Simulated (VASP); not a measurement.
# TeAs (I4/mmm) in VASP: a series of runs

One crystal, TeAs, is run at these levels: PBEsol+D3(BJ); tasks: single point.

Program: VASP 6.6.1. These are calculated values, not measurements. Logs are shortened: lines on timing, memory, paths and dates and some standing lists are left out, and cuts for length are marked.

## (1) The cell of the first run

It takes space group I4/mmm (No. 139, tetragonal). Conventional cell: a = 4.218 Å, b = 4.218 Å, c = 5.935 Å, α = 90.00°, β = 90.00°, γ = 90.00°. Te (site symmetry 4/mmm) is surrounded by 6 As at 2.97 to 2.98 Å. As (site symmetry 4/mmm) has 6 Te at 2.97 to 2.98 Å as nearest neighbours.

The cell comes from a database or a generator and needn't be the stable form of this composition.

## (2) Single point, PBEsol+D3(BJ) (strain +0.0050 x Voigt [1, 1, 0, 0, 0, 0], atoms carried along)

Input file INCAR:

```
SYSTEM = TeAs
PREC     = Accurate       ! precision mode
ENCUT    = 520            ! plane-wave cutoff, eV
EDIFF    = 1E-6           ! SCF threshold, eV
ISMEAR   = 0              ! smearing method
SIGMA    = 0.15           ! smearing width, eV
LREAL    = .False.        ! projectors in reciprocal space
LASPH    = .True.         ! aspherical terms in the spheres
NELM     = 100            ! most SCF steps
ALGO     = Normal         ! electronic algorithm
ISIF     = 2              ! what is computed and relaxed
LWAVE    = .False.        ! write WAVECAR
LCHARG   = .False.        ! write CHGCAR
GGA      = PS             ! functional
IVDW     = 12             ! dispersion correction
NBANDS   = 12             ! bands
```

Input file KPOINTS:

```
Automatic mesh
0
Gamma
  14 14 14
  0 0 0
```

Input file POSCAR:

```
TeAs
1.0
    0.0000000000      2.9825053350      2.9676670000
    2.9825053350      0.0000000000      2.9676670000
    2.9825053350      2.9825053350      0.0000000000
Te As
1 1
Direct
    0.5000000000      0.5000000000      0.5000000000
    0.0000000000      0.0000000000      0.0000000000
```

Potentials or basis: VASP PAW PBE potentials, release 64 (Te, As).

On the command line:

```sh
> cat potpaw_PBE.64/Te/POTCAR potpaw_PBE.64/As/POTCAR > POTCAR
> mpirun -np 1 vasp_std > vasp.out
```

OUTCAR:

```text
SYSTEM = TeAs
   PREC = Accurate
   ENCUT = 520
   EDIFF = 1E-6
   ISMEAR = 0
   LREAL = .False.
   LASPH = .True.
   NELM = 100
   ISIF = 2
   GGA = PS
   IVDW = 12
 IVDW          = 12

 ion  position               nearest neighbor table
   1  0.500  0.500  0.500-   2 2.97   2 2.97   2 2.98   2 2.98   2 2.98   2 2.98
   2  0.000  0.000  0.000-   1 2.97   1 2.97   1 2.98   1 2.98   1 2.98   1 2.98

  LATTYP: Found a body centered tetragonal cell.
 ALAT       =     4.2178994946
 C/A-ratio  =     1.4071776740

  Lattice vectors:

 A1 = (   0.0000000000,  -2.9825053350,  -2.9676670000)
 A2 = (   0.0000000000,   2.9825053350,  -2.9676670000)
 A3 = (   2.9825053350,   0.0000000000,   2.9676670000)

Analysis of symmetry for initial positions (statically):
=====================================================================
 Subroutine PRICEL returns:
 Original cell was already a primitive cell.

 Routine SETGRP: Setting up the symmetry group for a
 body centered tetragonal supercell.

 Subroutine GETGRP returns: Found 16 space group operations
 (whereof 16 operations were pure point group operations)
 out of a pool of 16 trial point group operations.

The static configuration has the point symmetry D_4h.

Analysis of symmetry for dynamics (positions and initial velocities):
=====================================================================
 Subroutine PRICEL returns:
 Original cell was already a primitive cell.

 Routine SETGRP: Setting up the symmetry group for a
 body centered tetragonal supercell.

 Subroutine GETGRP returns: Found 16 space group operations
 (whereof 16 operations were pure point group operations)
 out of a pool of 16 trial point group operations.

The dynamic configuration has the point symmetry D_4h.

 Subroutine INISYM returns: Found 16 space group operations
 (whereof 16 operations are pure point group operations),
 and found     1 'primitive' translations

----------------------------------------------------------------------------------------

                                     Primitive cell

  volume of cell :      52.7968

  direct lattice vectors                    reciprocal lattice vectors
     0.000000000  2.982505335  2.967667000    -0.167644294  0.167644294  0.168482515
     2.982505335  0.000000000  2.967667000     0.167644294 -0.167644294  0.168482515
     2.982505335  2.982505335  0.000000000     0.167644294  0.167644294 -0.168482515

  length of vectors
     4.207420290  4.207420290  4.217899495     0.290853187  0.290853187  0.290853187

  position of ions in fractional coordinates (direct lattice)
     0.500000000  0.500000000  0.500000000
     0.000000000  0.000000000  0.000000000

  ion indices of the primitive-cell ions
   primitive index   ion index
                 1           1
                 2           2

----------------------------------------------------------------------------------------

 KPOINTS: Automatic mesh

Automatic generation of k-mesh.
 Grid dimensions read from file:
 generate k-points for:   14   14   14

 Generating k-lattice:

  Cartesian coordinates                     Fractional coordinates (reciprocal lattice)
    -0.011974592  0.011974592  0.012034465     0.071428571  0.000000000  0.000000000
     0.011974592 -0.011974592  0.012034465     0.000000000  0.071428571  0.000000000
     0.011974592  0.011974592 -0.012034465     0.000000000  0.000000000  0.071428571

  Length of vectors
     0.020775228  0.020775228  0.020775228

  Shift w.r.t. Gamma in fractional coordinates (k-lattice)
     0.000000000  0.000000000  0.000000000

 Subroutine IBZKPT returns following result:
 ===========================================

 Found    244 irreducible k-points:

 Following reciprocal coordinates:
            Coordinates               Weight
  0.000000  0.000000  0.000000      1.000000
  0.071429 -0.000000  0.000000      8.000000
  0.142857  0.000000  0.000000      8.000000
  0.214286 -0.000000  0.000000      8.000000
  0.285714 -0.000000  0.000000      8.000000
  0.357143  0.000000  0.000000      8.000000
[... 16 lines left out ...]
  0.214286  0.142857  0.000000      8.000000
  0.285714  0.142857  0.000000      8.000000
 [... further k-points ...]
   k-points           NKPTS =    244   k-points in BZ     NKDIM =    244   number of bands    NBANDS=     12
   number of dos      NEDOS =    301   number of ions     NIONS =      2
   total plane-waves  NPLWV =  32768
   dimension x,y,z NGX =    32 NGY =   32 NGZ =   32
   dimension x,y,z NGXF=    64 NGYF=   64 NGZF=   64
   ions per type =               1   1
   NGX,Y,Z   is equivalent  to a cutoff of  12.64, 12.64, 12.61 a.u.
   NGXF,Y,Z  is equivalent  to a cutoff of  25.29, 25.29, 25.23 a.u.
 SYSTEM =  TeAs
   PREC   = accura    normal or accurate (medium, high low for compatibility)
   ISTART =      0    job   : 0-new  1-cont  2-samecut
   ICHARG =      2    charge: 1-file 2-atom 10-const
   ISPIN  =      1    spin polarized calculation?
   LNONCOLLINEAR =      F non collinear calculations
   LSORBIT =      F    spin-orbit coupling
   LASPH  =      T    aspherical Exc in radial PAW
   ENCUT  =  520.0 eV  38.22 Ry    6.18 a.u.   7.82  7.82  7.84*2*pi/ulx,y,z
   NELM   =    100;   NELMIN=  2; NELMDL= -5     # of ELM steps
   EDIFF  = 0.1E-05   stopping-criterion for ELM
   LREAL  =      F    real-space projection
   EDIFFG = 0.1E-04   stopping-criterion for IOM
   NSW    =      0    number of steps for IOM
   IBRION =     -1    ionic relax: 0-MD 1-quasi-New 2-CG
   NFREE  =      0    steps in history (QN), initial steepest desc. (CG)
   ISIF   =      2    stress and relaxation
   ISYM   =      2    0-nonsym 1-usesym 2-fastsym
   POTIM  = 0.5000    time-step for ionic-motion
   TEBEG  =    0.0;   TEEND  =   0.0 temperature during run
   PSTRESS=    0.0 pullay stress
   NELECT =      11.0000    total number of electrons
   NUPDOWN=      -1.0000    fix difference up-down
   EMIN   =  10.00;   EMAX   =-10.00  energy-range for DOS
   EFERMI =   0.00;   METHOD = LEGACY
   ISMEAR =     0;   SIGMA  =   0.15  broadening in eV -4-tet -1-fermi 0-gaus
   EFERMI_NEDOS =   21; number of points for ismear=-14 and -15
   IALGO  =     38    algorithm
   IMIX   =      4    mixing-type and parameters
     AMIX     =   0.40;   BMIX     =  1.00
     AMIX_MAG =   1.60;   BMIX_MAG =  1.00
  volume/ion in A,a.u.               =      26.40       178.15
  Fermi-wavevector in a.u.,A,eV,Ry     =   0.970517  1.834011 12.815374  0.941903
  Thomas-Fermi vector in A             =   2.100659
   LORBIT       =      0    0 simple, 1 ext, 2 COOP (PROOUT), +10 PAW based schemes
   GGA     = PS    functional components
   LHFCALC =     F    Hartree Fock is set to
   AEXX    =    0.0000 exact exchange contribution
   IVDW    =    12    specifies the selected vdW correction
   LEPSILON=     F    determine dielectric tensor
   LRPA    =     F    only Hartree local field effects (RPA)
 non-spin polarized calculation
 Gauss-broadening in eV      SIGMA  =   0.15
  energy-cutoff  :      520.00
  volume of cell :       52.80
 maximum number of plane-waves:      1433
   NGX = 15   NGY = 15   NGZ = 15

 number of electron      11.0000000 magnetization

 Free energy of the ion-electron system (eV)
  ---------------------------------------------------
  ext. energy  EPLUGINS =         0.00000000
  ---------------------------------------------------
  free energy    TOTEN  =        -8.47428588 eV

  energy without entropy =       -8.46331191  energy(sigma->0) =       -8.46879890

 E-fermi :   6.1103     XC(G=0):  -9.8760

 val. band max:        6.0954922916   @ k =   0.2143   0.0714   0.0000
 cond. band min:       6.1129723222   @ k =  -0.2143   0.0714   0.0000
 fundamental gap:      0.0174800306
 Fermi energy:         6.1102962921

 k-point     1 :       0.0000    0.0000    0.0000
  band No.  band energies     occupation
      1      -7.9866      2.00000
      2      -0.9361      2.00000
      3       3.5580      2.00000
      4       3.6388      2.00000
      5       3.6388      2.00000
      6       8.3986      0.00000
      7       8.3986      0.00000
      8       8.5338      0.00000
      9      11.0769      0.00000
     10      11.0769      0.00000
     11      11.1243      0.00000
     12      13.1048      0.00000

 k-point     2 :       0.0714   -0.0000    0.0000
  band No.  band energies     occupation
      1      -7.9315      2.00000
      2      -1.1184      2.00000
      3       3.5864      2.00000
      4       3.6494      2.00000
      5       3.7068      2.00000
      6       8.1681      0.00000
      7       8.1904      0.00000
      8       8.3133      0.00000
      9      11.0364      0.00000
     10      11.1900      0.00000
     11      11.2218      0.00000
     12      13.4368      0.00000

 k-point     3 :       0.1429    0.0000    0.0000
  band No.  band energies     occupation
      1      -7.7668      2.00000
      2      -1.6065      2.00000
      3       3.6368      2.00000
      4       3.6854      2.00000
      5       3.8985      2.00000
      6       7.6189      0.00000
      7       7.6643      0.00000
      8       7.8074      0.00000
      9      11.0288      0.00000
     10      11.5244      0.00000
     11      11.5491      0.00000
     12      14.2923      0.00000
[... 286 lines left out ...]
 k-point    23 :       0.2143    0.1429    0.0000
  band No.  band energies     occupation
      1      -7.4952      2.00000
      2      -2.0938      2.00000
      3       3.0111      2.00000
      4       3.0406      2.00000
      5       4.9510      2.00000
      6       5.7146      1.99981
      7       8.5520      0.00000
      8       8.5843      0.00000
      9       9.9606      0.00000
     10      12.7208      0.00000
     11      12.7843      0.00000
     12      13.8326      0.00000

 k-point    24 :       0.2857    0.1429    0.0000
  band No.  band energies     occupation
      1      -7.1941      2.00000
      2      -2.6679      2.00000
      3       2.9344      2.00000
      4       3.0286      2.00000
      5       4.2371      2.00000
      6       6.1861      0.47485
      7       8.1224      0.00000
      8       8.2270      0.00000
      9      10.0966      0.00000
     10      13.3409      0.00000
     11      13.5455      0.00000
     12      14.8002      0.00000

 [... further k-points ...]

------------------------ aborting loop because EDIFF is reached ----------------------------------------

 Edisp (eV)   -0.80817

 E8    (eV) :    -0.5360

  FORCE on cell =-STRESS in cart. coord.  units (eV):
  Direction    XX          YY          ZZ          XY          YZ          ZX
  --------------------------------------------------------------------------------------
  -------------------------------------------------------------------------------------
  Total      -1.98899    -1.98899    -1.84376     0.00000    -0.00000     0.00000
  in kB     -60.35796   -60.35796   -55.95083     0.00000    -0.00000     0.00000
  external pressure =      -58.89 kB  Pullay stress =        0.00 kB

 VOLUME and BASIS-vectors are now :
 -----------------------------------------------------------------------------
  energy-cutoff  :      520.00
  volume of cell :       52.80
      direct lattice vectors                 reciprocal lattice vectors
     0.000000000  2.982505335  2.967667000    -0.167644294  0.167644294  0.168482515
     2.982505335  0.000000000  2.967667000     0.167644294 -0.167644294  0.168482515
     2.982505335  2.982505335  0.000000000     0.167644294  0.167644294 -0.168482515

 POSITION                                       TOTAL-FORCE (eV/Angst)
 -----------------------------------------------------------------------------------
      2.98251      2.98251      2.96767         0.000000      0.000000      0.000000
      0.00000      0.00000      0.00000        -0.000000     -0.000000      0.000000
 -----------------------------------------------------------------------------------
    total drift:                                0.000000     -0.000000     -0.000000

  FREE ENERGIE OF THE ION-ELECTRON SYSTEM (eV)
  ---------------------------------------------------
  free  energy   TOTEN  =        -9.2824518419 eV

  energy  without entropy=       -9.2714778674  energy(sigma->0) =       -9.27696485
```

Wall time 48 s (1 thread of Intel Xeon 6975P-C, shared host); peak memory 0.31 GiB.

What came out:

```
Free energy                : -9.2825 eV
Pressure                   : -5.9 GPa
Band gap on the k mesh     : none (metal or under the smearing width)
Dispersion energy per atom : -0.404 eV
```

Stress tensor (GPa, compression positive):
```
-6.04  0.00  0.00
 0.00 -6.04  0.00
 0.00  0.00 -5.60
```

Caveat: the PAW data sets were made with another functional, which shifts forces and pressure a little; pairwise dispersion overbinds metals, which lowers pressure and volume. Spin-orbit coupling is left out, which matters for the levels of Te.

## (3) Single point, PBEsol+D3(BJ) (strain +0.0100 x Voigt [1, 1, 0, 0, 0, 0], atoms carried along)

Input file INCAR:

```
SYSTEM = TeAs
PREC = Accurate
ENCUT = 520
EDIFF = 1E-6
ISMEAR = 0
SIGMA = 0.15
LREAL = .FALSE.
LASPH = .TRUE.
NELM = 80
ALGO = Normal
ISIF = 2
LWAVE = .FALSE.
LCHARG = .TRUE.
GGA = PS
IVDW = 12
LELF = .TRUE.
LVHAR = .TRUE.
NBANDS = 12
```

Input file KPOINTS:

```
Automatic mesh
0
G
  14 14 14
  0 0 0
```

Input file POSCAR:

```
TeAs
1.0
    0.0000000000      2.9973436700      2.9676670000
    2.9973436700      0.0000000000      2.9676670000
    2.9973436700      2.9973436700      0.0000000000
Te As
1 1
Direct
    0.5000000000      0.5000000000      0.5000000000
    0.0000000000      0.0000000000      0.0000000000
```

Potentials or basis: VASP PAW PBE potentials, release 64 (Te, As).

On the command line:

```sh
> cat potpaw_PBE.64/Te/POTCAR potpaw_PBE.64/As/POTCAR > POTCAR
> mpirun -np 1 vasp_std > vasp.out
```

Wall time 65 s (1 thread of Intel Xeon 6975P-C, shared host); peak memory 0.32 GiB.

It converged, with:

```yaml
Free_energy: -9.2616 eV
Pressure: -6.4 GPa
Band_gap_on_the_k_mesh: none (metal or under the smearing width)
Dispersion_energy_per_atom: -0.400 eV
```

Stress tensor (GPa, compression positive):
```
-6.66  0.00  0.00
 0.00 -6.66  0.00
 0.00  0.00 -5.82
```

Levels at points of the mesh, in eV from the Fermi level:
| k point | band 2 | band 3 | band 4 | band 5 | band 6 | band 7 | band 8 | band 9 |
| --- | --- | --- | --- | --- | --- | --- | --- | --- |
| (0.00, 0.00, 0.00) | -7.09 | -2.58 | -2.42 | -2.42 | 2.22 | 2.22 | 2.49 | 4.98 |
| (0.50, 0.00, 0.00) | -11.16 | -1.62 | -1.60 | -1.28 | -1.14 | -1.12 | -0.54 | 8.29 |
| (0.50, 0.50, 0.00) | -9.55 | -6.29 | -4.29 | -4.29 | 2.23 | 3.96 | 3.96 | 5.67 |
| (0.50, 0.00, 0.50) | -9.42 | -6.25 | -4.34 | -4.20 | 2.25 | 3.87 | 4.14 | 5.51 |

Caveat: the PAW data sets were made with another functional, which shifts forces and pressure a little; pairwise dispersion overbinds metals, which lowers pressure and volume. The run has no spin-orbit coupling, so splittings on Te are missing.

## (4) Single point, PBEsol+D3(BJ) (strain +0.0150 x Voigt [1, 1, 0, 0, 0, 0], atoms carried along)

Input file INCAR:

```
SYSTEM = TeAs
  PREC = Accurate
  ENCUT = 520
  EDIFF = 1E-6
  ISMEAR = 0
  SIGMA = 0.15
  LREAL = .False.
  LASPH = .True.
  NELM = 80
  ALGO = Normal
  ISIF = 2
  LWAVE = .False.
  LCHARG = .False.
  GGA = PS
  IVDW = 12
  NBANDS = 12
```

Input file KPOINTS:

```
Automatic mesh
0
Gamma
  14 14 14
  0 0 0
```

Input file POSCAR:

```
TeAs
1.0
    0.0000000000      3.0121820050      2.9676670000
    3.0121820050      0.0000000000      2.9676670000
    3.0121820050      3.0121820050      0.0000000000
Te As
1 1
Direct
    0.5000000000      0.5000000000      0.5000000000
    0.0000000000      0.0000000000      0.0000000000
```

On the command line:

```sh
> cat potpaw_PBE.64/Te/POTCAR potpaw_PBE.64/As/POTCAR > POTCAR
> mpirun -np 1 vasp_std > vasp.out
```

Run time: 67 s. Hardware: 1 thread of Intel Xeon 6975P-C, shared host; peak memory 0.32 GiB.

The run converged. Its results:

```yaml
Free_energy: -9.2387 eV
Pressure: -6.8 GPa
Band_gap_on_the_k_mesh: none (metal or under the smearing width)
Dispersion_energy_per_atom: -0.396 eV
```

Stress tensor (GPa, compression positive):
```
-7.23  0.00  0.00
 0.00 -7.23  0.00
 0.00  0.00 -6.02
```

Levels at points of the mesh, in eV from the Fermi level:
| k point | band 3 | band 4 | band 5 | band 6 | band 7 | band 8 |
| --- | --- | --- | --- | --- | --- | --- |
| (0.00, 0.00, 0.00) | -2.60 | -2.36 | -2.36 | 2.16 | 2.16 | 2.56 |
| (0.50, 0.00, 0.00) | -1.61 | -1.58 | -1.27 | -1.12 | -1.10 | -0.54 |
| (0.50, 0.50, 0.00) | -6.22 | -4.24 | -4.24 | 2.27 | 3.90 | 3.90 |
| (0.50, 0.00, 0.50) | -6.17 | -4.32 | -4.10 | 2.30 | 3.77 | 4.16 |

Caveat: the PAW data sets were made with another functional, which shifts forces and pressure a little; pairwise dispersion overbinds metals, which lowers pressure and volume. Spin-orbit coupling is left out, which matters for the levels of Te.

## (5) Summary

| cell | gap on the mesh (eV) | pressure (GPa) |
| --- | --- | --- |
| strain +0.0050 x Voigt [1, 1, 0, 0, 0, 0], atoms carried along | none | -5.9 |
| strain +0.0100 x Voigt [1, 1, 0, 0, 0, 0], atoms carried along | none | -6.4 |
| strain +0.0150 x Voigt [1, 1, 0, 0, 0, 0], atoms carried along | none | -6.8 |

Alike in all rows: task single point; level PBEsol+D3(BJ); potentials or basis VASP PAW PBE potentials, release 64 (Te, As); no spin polarisation; k mesh 14 × 14 × 14; cutoff (eV) 520; smearing gaussian 0.15 eV.

Caveats: the PAW data sets were made with another functional, which shifts forces and pressure a little; pairwise dispersion overbinds metals, which lowers pressure and volume.

Absolute energies hang on the potentials; compare differences alone.
